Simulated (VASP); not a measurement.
# Si15PO32 (a cell with a defect) in VASP: relaxation of the atoms with PBE

Aim: the relaxation of the atoms of Si15PO32 (a cell with a defect) with PBE.

Program: VASP 6.6.1. These are calculated values, not measurements. Logs are shortened: lines on timing, memory, paths and dates and some standing lists are left out, and cuts for length are marked.

## (1) The cell of the first run

The cell holds a defect, 48 atoms: a = 10.098 Å, b = 10.098 Å, c = 10.098 Å, α = 119.58°, β = 119.58°, γ = 90.74°.

## (2) Relaxation of the atoms, PBE

File INCAR:

```
SYSTEM = Si15PO32
PREC = Accurate
ENCUT = 520
EDIFF = 1E-7
ISMEAR = 0
SIGMA = 0.01
LREAL = Auto
LASPH = .True.
NELM = 120
ALGO = Normal
ISIF = 2
LWAVE = .False.
LCHARG = .False.
GGA = PE
IBRION = 2
NSW = 100
EDIFFG = -0.03
NELECT = 258.0
GGA_COMPAT = .False.
NELMIN = 4
```

File KPOINTS:

```
Automatic mesh
0
Gamma
  1 1 1
  0 0 0
```

File POSCAR:

```
Si15PO32
1.0
   -5.0813926900      5.0813926900      7.0944098900
    5.0813926900     -5.0813926900      7.0944098900
    5.0813926900      5.0813926900     -7.0944098900
Si P O
15 1 32
Direct
    0.1028831500      0.1028831500      0.7057663000
    0.1028831500      0.6028831500      0.2057663000
    0.6028831500      0.1028831500      0.2057663000
    0.4778831500      0.2721168500      0.0000000000
    0.4778831500      0.7721168500      0.5000000000
    0.9778831500      0.2721168500      0.5000000000
    0.9778831500      0.7721168500      0.0000000000
    0.0221168500      0.2278831500      0.0000000000
    0.0221168500      0.7278831500      0.5000000000
    0.5221168500      0.2278831500      0.5000000000
    0.5221168500      0.7278831500      0.0000000000
    0.1471168500      0.1471168500      0.2942337000
    0.1471168500      0.6471168500      0.7942337000
    0.6471168500      0.1471168500      0.7942337000
    0.6471168500      0.6471168500      0.2942337000
    0.6028831500      0.6028831500      0.7057663000
    0.0421667400      0.1155631400      0.8323636300
    0.0421667400      0.6155631400      0.3323636300
    0.5421667400      0.1155631400      0.3323636300
    0.5421667400      0.6155631400      0.8323636300
    0.0331995000      0.4598031100      0.6676363700
    0.0331995000      0.9598031100      0.1676363700
    0.5331995000      0.4598031100      0.1676363700
    0.5331995000      0.9598031100      0.6676363700
    0.2901968900      0.2168005000      0.8323636300
    0.2901968900      0.7168005000      0.3323636300
    0.7901968900      0.2168005000      0.3323636300
    0.7901968900      0.7168005000      0.8323636300
    0.3348031100      0.1671667400      0.4266036100
    0.3348031100      0.6671667400      0.9266036100
    0.8348031100      0.1671667400      0.9266036100
    0.8348031100      0.6671667400      0.4266036100
    0.1344368600      0.2078332600      0.1676363700
    0.1344368600      0.7078332600      0.6676363700
    0.6344368600      0.2078332600      0.6676363700
    0.6344368600      0.7078332600      0.1676363700
    0.0828332600      0.4151968900      0.0733963900
    0.0828332600      0.9151968900      0.5733963900
    0.5828332600      0.4151968900      0.5733963900
    0.5828332600      0.9151968900      0.0733963900
    0.0918005000      0.2594368600      0.4266036100
    0.0918005000      0.7594368600      0.9266036100
    0.5918005000      0.2594368600      0.9266036100
    0.5918005000      0.7594368600      0.4266036100
    0.4905631400      0.1581995000      0.0733963900
    0.4905631400      0.6581995000      0.5733963900
    0.9905631400      0.1581995000      0.5733963900
    0.9905631400      0.6581995000      0.0733963900
```

Potentials or basis: VASP PAW PBE potentials, release 64 (Si, P, O).

Command:

```bash
cat potpaw_PBE.64/Si/POTCAR potpaw_PBE.64/P/POTCAR potpaw_PBE.64/O/POTCAR > POTCAR
mpirun -np 1 vasp_gam > vasp.out
```

OUTCAR:

```text
SYSTEM = Si15PO32
   PREC = Accurate
   ENCUT = 520
   EDIFF = 1E-7
   ISMEAR = 0
   LREAL = Auto
   LASPH = .True.
   NELM = 120
   ISIF = 2
   GGA = PE
   IBRION = 2
   NSW = 100
   EDIFFG = -0.03
   NELECT = 258.0
   NELMIN = 4

 ion  position               nearest neighbor table
   1  0.103  0.103  0.706-  17 1.63  25 1.63  47 1.63  38 1.63   8 3.13   4 3.13   9 3.13   6 3.13

   2  0.103  0.603  0.206-  18 1.63  26 1.63  48 1.63  37 1.63   9 3.13   5 3.13   8 3.13   7 3.13

   3  0.603  0.103  0.206-  19 1.63  27 1.63  45 1.63  40 1.63  10 3.13   6 3.13  11 3.13   4 3.13
[... 17 lines left out ...]
  14  0.647  0.147  0.794-  35 1.63  24 1.63  43 1.63  31 1.63  10 3.13   5 3.13   8 3.13   4 3.13

  15  0.647  0.647  0.294-  36 1.63  23 1.63  44 1.63  32 1.63  11 3.13   4 3.13   9 3.13   5 3.13

  16  0.603  0.603  0.706-  20 1.63  28 1.63  46 1.63  39 1.63
  17  0.042  0.116  0.832-   1 1.63   8 1.63
  18  0.042  0.616  0.332-   2 1.63   9 1.63
  19  0.542  0.116  0.332-   3 1.63  10 1.63
  20  0.542  0.616  0.832-  16 1.63  11 1.63
  21  0.033  0.460  0.668-  13 1.63   6 1.63
  22  0.033  0.960  0.168-  12 1.63   7 1.63
[... 24 lines left out ...]
  47  0.991  0.158  0.573-   6 1.63   1 1.63
  48  0.991  0.658  0.073-   7 1.63   2 1.63

  LATTYP: Found a body centered tetragonal cell.
 ALAT       =    10.1627853800
 C/A-ratio  =     1.3961546219

  Lattice vectors:

 A1 = (  -5.0813926900,   5.0813926900,   7.0944098900)
 A2 = (   5.0813926900,  -5.0813926900,   7.0944098900)
 A3 = (   5.0813926900,   5.0813926900,  -7.0944098900)

Analysis of symmetry for initial positions (statically):
=====================================================================
 Subroutine PRICEL returns:
 Original cell was already a primitive cell.

 Routine SETGRP: Setting up the symmetry group for a
 body centered tetragonal supercell.

 Subroutine GETGRP returns: Found  2 space group operations
 (whereof  1 operations were pure point group operations)
 out of a pool of 16 trial point group operations.

The static configuration has the point symmetry C_1 .
 The point group associated with its full space group is C_2 .

Analysis of symmetry for dynamics (positions and initial velocities):
=====================================================================
 Subroutine PRICEL returns:
 Original cell was already a primitive cell.

 Routine SETGRP: Setting up the symmetry group for a
 body centered tetragonal supercell.

 Subroutine GETGRP returns: Found  2 space group operations
 (whereof  1 operations were pure point group operations)
 out of a pool of 16 trial point group operations.

The dynamic configuration has the point symmetry C_1 .
 The point group associated with its full space group is C_2 .

 Subroutine INISYM returns: Found  2 space group operations
 (whereof  1 operations are pure point group operations),
 and found     1 'primitive' translations

----------------------------------------------------------------------------------------

                                     Primitive cell

  volume of cell :     732.7263

  direct lattice vectors                    reciprocal lattice vectors
    -5.081392690  5.081392690  7.094409890     0.000000000  0.098398221  0.070478025
     5.081392690 -5.081392690  7.094409890     0.098398221  0.000000000  0.070478025
     5.081392690  5.081392690 -7.094409890     0.098398221  0.098398221  0.000000000

  length of vectors
    10.098106507 10.098106507 10.098106507     0.121034548  0.121034548  0.139156098

  position of ions in fractional coordinates (direct lattice)
     0.102883150  0.102883150  0.705766300
     0.102883150  0.602883150  0.205766300
     0.602883150  0.102883150  0.205766300
     0.477883150  0.272116850  0.000000000
     0.477883150  0.772116850  0.500000000
     0.977883150  0.272116850  0.500000000
[... 40 lines left out ...]
     0.990563140  0.158199500  0.573396390
     0.990563140  0.658199500  0.073396390

  ion indices of the primitive-cell ions
   primitive index   ion index
                 1           1
                 2           2
                 3           3
                 4           4
                 5           5
                 6           6
[... 40 lines left out ...]
                47          47
                48          48

----------------------------------------------------------------------------------------

 KPOINTS: Automatic mesh

Automatic generation of k-mesh.
 Grid dimensions read from file:
 generate k-points for:    1    1    1

 Generating k-lattice:

  Cartesian coordinates                     Fractional coordinates (reciprocal lattice)
     0.000000000  0.098398221  0.070478025     1.000000000  0.000000000 -0.000000000
     0.098398221  0.000000000  0.070478025     0.000000000  1.000000000 -0.000000000
     0.098398221  0.098398221  0.000000000     0.000000000  0.000000000  1.000000000

  Length of vectors
     0.121034548  0.121034548  0.139156098

  Shift w.r.t. Gamma in fractional coordinates (k-lattice)
     0.000000000  0.000000000  0.000000000

 Subroutine IBZKPT returns following result:
 ===========================================

 Found      1 irreducible k-points:

 Following reciprocal coordinates:
            Coordinates               Weight
  0.000000  0.000000  0.000000      1.000000
   k-points           NKPTS =      1   k-points in BZ     NKDIM =      1   number of bands    NBANDS=    154
   number of dos      NEDOS =    301   number of ions     NIONS =     48
   total plane-waves  NPLWV = 512000
   dimension x,y,z NGX =    80 NGY =   80 NGZ =   80
   dimension x,y,z NGXF=   160 NGYF=  160 NGZF=  160
   ions per type =              15   1  32
   NGX,Y,Z   is equivalent  to a cutoff of  13.17, 13.17, 13.17 a.u.
   NGXF,Y,Z  is equivalent  to a cutoff of  26.34, 26.34, 26.34 a.u.
 SYSTEM =  Si15PO32
   PREC   = accura    normal or accurate (medium, high low for compatibility)
   ISTART =      0    job   : 0-new  1-cont  2-samecut
   ICHARG =      2    charge: 1-file 2-atom 10-const
   ISPIN  =      1    spin polarized calculation?
   LNONCOLLINEAR =      F non collinear calculations
   LSORBIT =      F    spin-orbit coupling
   LASPH  =      T    aspherical Exc in radial PAW
   ENCUT  =  520.0 eV  38.22 Ry    6.18 a.u.  18.78 18.78 18.78*2*pi/ulx,y,z
   NELM   =    120;   NELMIN=  4; NELMDL= -5     # of ELM steps
   EDIFF  = 0.1E-06   stopping-criterion for ELM
   LREAL  =      T    real-space projection
   EDIFFG = -.3E-01   stopping-criterion for IOM
   NSW    =    100    number of steps for IOM
   IBRION =      2    ionic relax: 0-MD 1-quasi-New 2-CG
   NFREE  =      1    steps in history (QN), initial steepest desc. (CG)
   ISIF   =      2    stress and relaxation
   ISYM   =      2    0-nonsym 1-usesym 2-fastsym
   POTIM  = 0.5000    time-step for ionic-motion
   TEBEG  =    0.0;   TEEND  =   0.0 temperature during run
   PSTRESS=    0.0 pullay stress
   NELECT =     258.0000    total number of electrons
   NUPDOWN=      -1.0000    fix difference up-down
   EMIN   =  10.00;   EMAX   =-10.00  energy-range for DOS
   EFERMI =   0.00;   METHOD = LEGACY
   ISMEAR =     0;   SIGMA  =   0.01  broadening in eV -4-tet -1-fermi 0-gaus
   EFERMI_NEDOS =   21; number of points for ismear=-14 and -15
   IALGO  =     38    algorithm
   IMIX   =      4    mixing-type and parameters
     AMIX     =   0.40;   BMIX     =  1.00
     AMIX_MAG =   1.60;   BMIX_MAG =  1.00
  volume/ion in A,a.u.               =      15.27       103.01
  Fermi-wavevector in a.u.,A,eV,Ry     =   1.156026  2.184572 18.182762  1.336395
  Thomas-Fermi vector in A             =   2.292649
   LORBIT       =      0    0 simple, 1 ext, 2 COOP (PROOUT), +10 PAW based schemes
   GGA     = PE    functional components
   LHFCALC =     F    Hartree Fock is set to
   AEXX    =    0.0000 exact exchange contribution
   IVDW    =     0    specifies the selected vdW correction
   LEPSILON=     F    determine dielectric tensor
   LRPA    =     F    only Hartree local field effects (RPA)
 conjugate gradient relaxation of ions
 non-spin polarized calculation
 Gauss-broadening in eV      SIGMA  =   0.01
  energy-cutoff  :      520.00
  volume of cell :      732.73
 maximum number of plane-waves:      9870
 NGX is ok and might be reduce to    80
   NGX = 37   NGY = 37   NGZ = 37

--------------------------------------- Ionic step        1  -------------------------------------------

 number of electron     258.0000028 magnetization

 Free energy of the ion-electron system (eV)
  ---------------------------------------------------
  ext. energy  EPLUGINS =         0.00000000
  ---------------------------------------------------
  free energy    TOTEN  =      -368.93047038 eV

  energy without entropy =     -368.93047038  energy(sigma->0) =     -368.93047038

------------------------ aborting loop because EDIFF is reached ----------------------------------------

  FORCE on cell =-STRESS in cart. coord.  units (eV):
  Direction    XX          YY          ZZ          XY          YZ          ZX
  --------------------------------------------------------------------------------------
  -------------------------------------------------------------------------------------
  Total       16.8788665     16.8788665     17.4920250      0.0309996     -0.3279869      0.3279865
  in kB       36.9072831     36.9072831     38.2480137      0.0677837     -0.7171753      0.7171745
  external PRESSURE =      37.3541933 kB  Pullay stress =       0.0000000 kB
[... 227 lines left out ...]
  FREE ENERGIE OF THE ION-ELECTRON SYSTEM (eV)
  ---------------------------------------------------
  free  energy   TOTEN  =      -369.1279057548 eV

  energy  without entropy=     -369.1279057548  energy(sigma->0) =     -369.12790575

[... ionic steps 4 to 19 ...]

--------------------------------------- Ionic step       20  -------------------------------------------

 number of electron     257.9999997 magnetization

------------------------ aborting loop because EDIFF is reached ----------------------------------------
[... 159 lines left out ...]
--------------------------------------- Ionic step       22  -------------------------------------------

 number of electron     257.9999997 magnetization

 Free energy of the ion-electron system (eV)
  ---------------------------------------------------
  ext. energy  EPLUGINS =         0.00000000
  ---------------------------------------------------
  free energy    TOTEN  =      -369.22019699 eV

  energy without entropy =     -369.22019699  energy(sigma->0) =     -369.22019699

 E-fermi :   4.9763     XC(G=0):  -8.2521

 val. band max:        4.8735885015   @ k =   0.0000   0.0000   0.0000
 cond. band min:       6.4922420416   @ k =   0.0000   0.0000   0.0000
 fundamental gap:      1.6186535401
 Fermi energy:         4.9763135333

 k-point     1 :       0.0000    0.0000    0.0000
  band No.  band energies     occupation
      1     -20.9251      2.00000
      2     -19.4083      2.00000
      3     -19.2719      2.00000
      4     -19.2371      2.00000
      5     -19.2340      2.00000
      6     -18.9013      2.00000
[... 133 lines left out ...]
    140       8.1466      0.00000
    141       8.2573      0.00000
 [bands above 141 left out]

------------------------ aborting loop because EDIFF is reached ----------------------------------------

  FORCE on cell =-STRESS in cart. coord.  units (eV):
  Direction    XX          YY          ZZ          XY          YZ          ZX
  --------------------------------------------------------------------------------------
  -------------------------------------------------------------------------------------
  Total        6.6238024      6.6238024      6.8232373      0.0027361      0.2101669     -0.2101669
  in kB       14.4835882     14.4835882     14.9196719      0.0059828      0.4595504     -0.4595505
  external PRESSURE =      14.6289494 kB  Pullay stress =       0.0000000 kB
[... 63 lines left out ...]
  FREE ENERGIE OF THE ION-ELECTRON SYSTEM (eV)
  ---------------------------------------------------
  free  energy   TOTEN  =      -369.2201969943 eV

  energy  without entropy=     -369.2201969943  energy(sigma->0) =     -369.22019699

 reached required accuracy - stopping structural energy minimisation
```

Run time: 88 min. Hardware: 1 thread of AMD EPYC 7R13, shared host; peak memory 1 GiB.

What came out:

```
Free energy                  : -369.2202 eV
Energy gained by relaxing    : 6.0 meV/atom
Ionic steps                  : 22
Largest force after relaxing : 0.029 eV/Å
```

Forces on the atoms (eV/Å):
```
Si   0.001  0.001  0.000
Si  -0.001  0.012  0.001
Si   0.012 -0.001 -0.001
Si  -0.006  0.008 -0.004
Si  -0.005  0.014 -0.016
Si  -0.004 -0.006  0.007
Si  -0.006 -0.025  0.005
Si   0.008 -0.006  0.004
Si  -0.006 -0.004 -0.007
Si   0.014 -0.005  0.016
Si  -0.025 -0.006 -0.005
Si   0.002 -0.008  0.010
Si  -0.010 -0.010  0.000
Si   0.001  0.001  0.000
Si  -0.008  0.002 -0.010
P    0.002  0.002  0.000
O   -0.001 -0.001 -0.006
O   -0.003 -0.005 -0.001
O   -0.005 -0.001 -0.003
O    0.023  0.015 -0.011
O   -0.003 -0.005 -0.001
O    0.007  0.015  0.004
O    0.000 -0.002 -0.007
O   -0.001 -0.010 -0.008
O   -0.001 -0.001  0.006
O   -0.001 -0.005  0.003
O   -0.005 -0.003  0.001
O    0.015  0.023  0.011
O    0.004  0.010  0.007
O    0.003 -0.003 -0.013
O    0.001  0.002 -0.003
O    0.002  0.002 -0.008
O   -0.002  0.000  0.007
O   -0.005 -0.003  0.001
O   -0.010 -0.001  0.008
O    0.015  0.007 -0.004
O   -0.006 -0.004 -0.001
O   -0.007 -0.004  0.003
O   -0.009  0.009  0.003
O    0.007  0.002 -0.006
O    0.002  0.002  0.008
O   -0.003  0.003  0.013
O    0.002  0.001  0.003
O    0.010  0.004 -0.007
O   -0.004 -0.006  0.001
O    0.009 -0.009 -0.003
O   -0.004 -0.007 -0.003
O    0.002  0.007  0.006
```

The path:
```tsv
step	energy change (eV)	largest force (eV/Å)	pressure (GPa)
1	0.0000	1.4886	3.74
2	0.0101	1.9075	3.02
3	-0.1974	0.4112	3.14
4	-0.2250	0.4276	2.72
5	-0.2315	0.2665	2.83
6	-0.2488	0.3129	2.42
7	-0.2512	0.2001	2.52
8	-0.2661	0.2102	2.17
9	-0.2662	0.2316	2.15
10	-0.2770	0.1334	1.88
11	-0.2774	0.1980	1.82
12	-0.2828	0.1180	1.70
13	-0.2837	0.1218	1.63
14	-0.2858	0.1158	1.56
15	-0.2858	0.1096	1.56
16	-0.2877	0.0572	1.53
17	-0.2879	0.0803	1.52
18	-0.2891	0.0355	1.49
19	-0.2891	0.0372	1.49
20	-0.2894	0.0316	1.48
21	-0.2894	0.0362	1.47
22	-0.2897	0.0292	1.46
```

Final structure:
```yaml
crystal:
  lattice:
    - [-5.08139, 5.08139, 7.09441]
    - [5.08139, -5.08139, 7.09441]
    - [5.08139, 5.08139, -7.09441]
  atoms:
    - { symbol: Si, position: [0.10162, 0.10162, 0.70324] }
    - { symbol: Si, position: [0.10016, 0.60048, 0.20221] }
    - { symbol: Si, position: [0.60205, 0.10173, 0.20221] }
    - { symbol: Si, position: [0.47633, 0.27348, 0.99973] }
    - { symbol: Si, position: [0.47701, 0.77468, 0.49974] }
    - { symbol: Si, position: [0.97652, 0.27342, 0.50018] }
    - { symbol: Si, position: [0.97843, 0.77412, 0.00219] }
    - { symbol: Si, position: [0.02341, 0.22625, 0.99973] }
    - { symbol: Si, position: [0.02367, 0.72676, 0.50018] }
    - { symbol: Si, position: [0.52273, 0.22506, 0.49974] }
    - { symbol: Si, position: [0.52376, 0.72807, 0.00219] }
    - { symbol: Si, position: [0.14730, 0.14916, 0.29675] }
    - { symbol: Si, position: [0.14761, 0.64761, 0.79523] }
    - { symbol: Si, position: [0.64913, 0.14913, 0.79825] }
    - { symbol: Si, position: [0.64945, 0.64758, 0.29675] }
    - { symbol: P, position: [0.60214, 0.60214, 0.70428] }
    - { symbol: O, position: [0.04150, 0.11228, 0.83029] }
    - { symbol: O, position: [0.04064, 0.61197, 0.32977] }
    - { symbol: O, position: [0.54210, 0.11436, 0.33080] }
    - { symbol: O, position: [0.54431, 0.60941, 0.82649] }
    - { symbol: O, position: [0.03064, 0.46104, 0.66942] }
    - { symbol: O, position: [0.02938, 0.96127, 0.16893] }
    - { symbol: O, position: [0.53146, 0.46117, 0.16948] }
    - { symbol: O, position: [0.53300, 0.96080, 0.67149] }
    - { symbol: O, position: [0.28879, 0.21800, 0.83029] }
    - { symbol: O, position: [0.28870, 0.71644, 0.33080] }
    - { symbol: O, position: [0.78912, 0.21780, 0.32977] }
    - { symbol: O, position: [0.78219, 0.71709, 0.82649] }
    - { symbol: O, position: [0.33608, 0.16908, 0.43093] }
    - { symbol: O, position: [0.33597, 0.66422, 0.92650] }
    - { symbol: O, position: [0.83644, 0.16644, 0.92988] }
    - { symbol: O, position: [0.83666, 0.66553, 0.42965] }
    - { symbol: O, position: [0.13803, 0.20831, 0.16948] }
    - { symbol: O, position: [0.13878, 0.70838, 0.66942] }
    - { symbol: O, position: [0.63848, 0.21068, 0.67149] }
    - { symbol: O, position: [0.63955, 0.70766, 0.16893] }
    - { symbol: O, position: [0.08296, 0.41347, 0.07006] }
    - { symbol: O, position: [0.08317, 0.91386, 0.57077] }
    - { symbol: O, position: [0.58652, 0.42122, 0.57601] }
    - { symbol: O, position: [0.58395, 0.91317, 0.06824] }
    - { symbol: O, position: [0.09299, 0.26412, 0.42965] }
    - { symbol: O, position: [0.09053, 0.76228, 0.92650] }
    - { symbol: O, position: [0.59344, 0.26344, 0.92988] }
    - { symbol: O, position: [0.59485, 0.76185, 0.43093] }
    - { symbol: O, position: [0.48710, 0.15659, 0.07006] }
    - { symbol: O, position: [0.48949, 0.65479, 0.57601] }
    - { symbol: O, position: [0.98760, 0.15691, 0.57077] }
    - { symbol: O, position: [0.98429, 0.65507, 0.06824] }
```

Caveat: the k points lie up to 0.76 Å⁻¹ apart; the cell carries a net charge on a neutralising background, which shifts energy and pressure; the cell is charged against a uniform background, so pressure and absolute levels hang on convention.
